The bond length in ruthenium metal is set where the pull of a 4d band somewhat more than half full balances the repulsion between atoms pressed together. In the hexagonal close-packed crystal six neighbours lie in an atom's own layer, at the distance a. Six more lie in the layers above and below, slightly nearer, because the stacking is flatter than for ideal spheres.

The measured value belongs to a ruthenium foil, the reference sample in "Ammonolysis‐Driven Exsolution of Ru Nanoparticle Embedded in Conductive Metal Nitride Matrix to Boost Electrocatalyst Activity" (2024, doi:10.1002/advs.202309819).

| quantity, as the paper describes it | measured | unit | conditions | method | source |
| --- | --- | --- | --- | --- | --- |
| bond length: Ru-Ru nearest-neighbour distance (12-coordinate shell) | 2.68 | Å | – | Ru K-edge EXAFS fit | this paper |

The fit uses one shell for all twelve neighbours. In the database cell taken as start, the two distances are 2.65 and 2.71 Å, too close for EXAFS normally to separate, so the right computed partner is their mean. That cell also averages 2.68 Å, and it matches the handbook cell as recalled (a 2.71, c 4.28 Å), so the foil looks ordinary. The paper gives no error for the distance; an EXAFS value of this kind is typically good to roughly 0.01–0.02 Å, which is assumed here. The paper's exsolved nanoparticles, at 2.67 Å, therefore cannot be told from the foil by bond length.

The plan was to relax cell and atoms in VASP 6.6.1 with functionals of known leanings. LDA usually binds too tightly; PBE tends to run slightly long in 4d metals, and RPBE longer. PBEsol and AM05 usually give shorter lattices than PBE, D3(BJ) adds a pairwise attraction, and r2SCAN uses the kinetic-energy density at higher expected cost. A small PBE run with a coarse mesh served as a trial.

| quantity | level | computed | measured | computed − measured |
| --- | --- | --- | --- | --- |
| mean Ru–Ru distance, 12 neighbours (Å) | PBE, coarse k mesh, 300 eV | 2.681 | 2.68 | +0.001 (0.0 %) |
|  | LDA | 2.648 |  | −0.032 (−1.2 %) |
|  | PBE | 2.690 |  | +0.010 (+0.4 %) |
|  | PBE+D3(BJ) | 2.669 |  | −0.011 (−0.4 %) |
|  | PBEsol | 2.661 |  | −0.019 (−0.7 %) |
|  | r2SCAN | 2.676 |  | −0.004 (−0.1 %) |
|  | RPBE | 2.703 |  | +0.023 (+0.8 %) |
|  | AM05 | 2.655 |  | −0.025 (−0.9 %) |

The fine-mesh levels all leave the ratio c/a of the start cell, roughly 1.6, almost unchanged. They agree on the shape and differ mainly in scale.

The AM05 run below is the second of two relaxations; restarting resets the plane-wave basis for the new cell. `GGA = AM` selects the functional and `ISIF = 3` frees the cell. The final lattice vectors give a and c, from which both distances follow.

Input:

```
=== INCAR ===
SYSTEM = Ru
ALGO = Normal
EDIFF = 1E-7
EDIFFG = -0.005
ENCUT = 600
GGA = AM
IBRION = 2
ISIF = 3
ISMEAR = 1
LASPH = .TRUE.
LCHARG = .FALSE.
LREAL = .FALSE.
LWAVE = .FALSE.
NELM = 80
NSW = 90
PREC = Accurate
SIGMA = 0.1
=== KPOINTS ===
k-points
0
G
  15 15 9
  0 0 0
=== POSCAR ===
Ru
1.0
    2.6823567283     -0.0000000000     -0.0000000000
   -1.3411783642      2.3229890688      0.0000000000
    0.0000000000     -0.0000000000      4.2472477137
  Ru
     2
Direct
     0.3333333332999970    0.6666666667000030    0.2500000000000000
     0.6666666667000030    0.3333333332999970    0.7500000000000000
=== PAW datasets ===
Ru_pv (PBE set)
[the cell comes from an earlier relaxation]
```

Command:

```
mpirun -np 1 vasp_std > vasp.out
```

What it prints ([...] marks what is left out):

```
--- OSZICAR ---
   1 F= -.19816761E+02 E0= -.19816385E+02  d E =-.198168E+02
   2 F= -.19816725E+02 E0= -.19816359E+02  d E =0.367237E-04
   3 F= -.19816767E+02 E0= -.19816393E+02  d E =-.509458E-05
--- OUTCAR ---
 The point group associated with its full space group is D_6h.
 Subroutine INISYM returns: Found 24 space group operations
 Found    135 irreducible k-points:
   k-points           NKPTS =    135   k-points in BZ     NKDIM =    135   number of bands    NBANDS=     18
[...]
  in kB       -0.3578596     -0.3578596      0.4006541      0.0000000      0.0000000      0.0000000
  external PRESSURE =      -0.1050217 kB  Pullay stress =       0.0000000 kB
[...]
 VOLUME and BASIS-vectors are now :
  energy-cutoff  :      600.00
  volume of cell :       26.45
      direct lattice vectors                 reciprocal lattice vectors
     2.681889392  0.000000000  0.000000000     0.372871455  0.215277435 -0.000000000
    -1.340944696  2.322584344 -0.000000000    -0.000000000  0.430554870  0.000000000
     0.000000000  0.000000000  4.247023778    -0.000000000  0.000000000  0.235459007
[...]
 POSITION                                       TOTAL-FORCE (eV/Angst)
     -0.00000      1.54839      1.06176        -0.000000      0.000000      0.000000
      1.34094      0.77419      3.18527         0.000000     -0.000000      0.000000
[...]
  FREE ENERGIE OF THE ION-ELECTRON SYSTEM (eV)
  free  energy   TOTEN  =       -19.8167665796 eV
  energy  without entropy=      -19.8156462467  energy(sigma->0) =      -19.81639314
[...]
 reached required accuracy - stopping structural energy minimisation
[...]
```

It took 56 s of wall time (55 s of CPU time) on 1 MPI rank of Intel Xeon 6975P-C (Granite Rapids), shared host; peak memory 0.2 GiB.

For r2SCAN the first relaxation is shown, with `METAGGA = R2SCAN`. The later restart, which supplies the tabled value, moved a and c by only about 0.001 Å.

The input, as changes against the previous one (- removed, + added):

```diff
-INCAR: EDIFF = 1E-7
-INCAR: EDIFFG = -0.005
+INCAR: EDIFF = 1E-6
+INCAR: EDIFFG = -0.01
-INCAR: GGA = AM
+INCAR: LMIXTAU = T
+INCAR: METAGGA = R2SCAN
-POSCAR: 2.68236 -0.00000 -0.00000
-POSCAR: -1.34118 2.32299 0.00000
-POSCAR: 0.00000 -0.00000 4.24725
+POSCAR: 2.70580 0.00000 0.00000
+POSCAR: -1.35290 2.34329 0.00000
+POSCAR: 0.00000 0.00000 4.28190
-PAW: [the cell comes from an earlier relaxation]
```

Launched with:

```
mpirun -np 1 vasp_std > vasp.out
```

Printed output ([...] marks what is left out):

```
--- OSZICAR ---
   1 F= -.50858313E+02 E0= -.50857816E+02  d E =-.508583E+02
   2 F= -.50857286E+02 E0= -.50856753E+02  d E =0.102734E-02
   3 F= -.50858438E+02 E0= -.50857932E+02  d E =-.124576E-03
--- OUTCAR ---
 The point group associated with its full space group is D_6h.
 Subroutine INISYM returns: Found 24 space group operations
 Found    135 irreducible k-points:
   k-points           NKPTS =    135   k-points in BZ     NKDIM =    135   number of bands    NBANDS=     18
[...]
  in kB        1.0106943      1.0106943     -0.8127811      0.0000000      0.0000000     -0.0000000
  external PRESSURE =       0.4028692 kB  Pullay stress =       0.0000000 kB
[...]
 VOLUME and BASIS-vectors are now :
  energy-cutoff  :      600.00
  volume of cell :       27.09
      direct lattice vectors                 reciprocal lattice vectors
     2.704328492 -0.000000000  0.000000000     0.369777563  0.213491176 -0.000000000
    -1.352164246  2.342017174  0.000000000     0.000000000  0.426982351 -0.000000000
     0.000000000  0.000000000  4.277833748    -0.000000000 -0.000000000  0.233763175
[...]
 POSITION                                       TOTAL-FORCE (eV/Angst)
     -0.00000      1.56134      1.06946         0.000000      0.000000      0.000000
      1.35216      0.78067      3.20838        -0.000000     -0.000000      0.000000
[...]
  FREE ENERGIE OF THE ION-ELECTRON SYSTEM (eV)
  free  energy   TOTEN  =       -50.8584379644 eV
  energy  without entropy=      -50.8569185723  energy(sigma->0) =      -50.85793150
[...]
 reached required accuracy - stopping structural energy minimisation
[...]
```

It took 14 min of wall time (14 min of CPU time) on 1 MPI rank of AMD EPYC 7R13 (Zen 3), shared host; peak memory 0.19 GiB.

The two r2SCAN relaxations took 28 CPU minutes together. Each of the other fine-mesh pairs needed less than five, though on different processors.

The nuclei are static in these runs. The paper states no temperature for the EXAFS measurement; if it was made at room temperature, zero-point and thermal motion should lengthen the bond in so stiff a metal by roughly 0.1–0.3 %, or 0.003–0.008 Å. This would account for part of the shortfall of LDA, AM05 and PBEsol, and would widen the excess of PBE and RPBE. It leaves PBE and PBEsol about equally far off, on opposite sides. Spin-orbit coupling is also absent, but in a 4d metal it should matter less than these shifts.

The closest number, from the coarse PBE run, is luck. With a 600 eV cutoff, a 15×15×9 mesh and the Ru_pv dataset in place of Ru, the same functional moves from 2.681 to 2.690 Å. A low cutoff is known to shrink relaxed cells, which fits the sign, but three settings changed at once; varying them singly would show which one matters.

The verdict depends on the assumed error of the measurement. At 0.02 Å, r2SCAN, PBE, PBE+D3(BJ) and PBEsol all reproduce the foil's distance, and it cannot rank them. At 0.01 Å, only r2SCAN and PBE+D3(BJ) clearly agree once thermal motion is allowed for. LDA is too short and RPBE too long even with the wider error and thermal motion allowed for, while AM05 sits at the short edge.
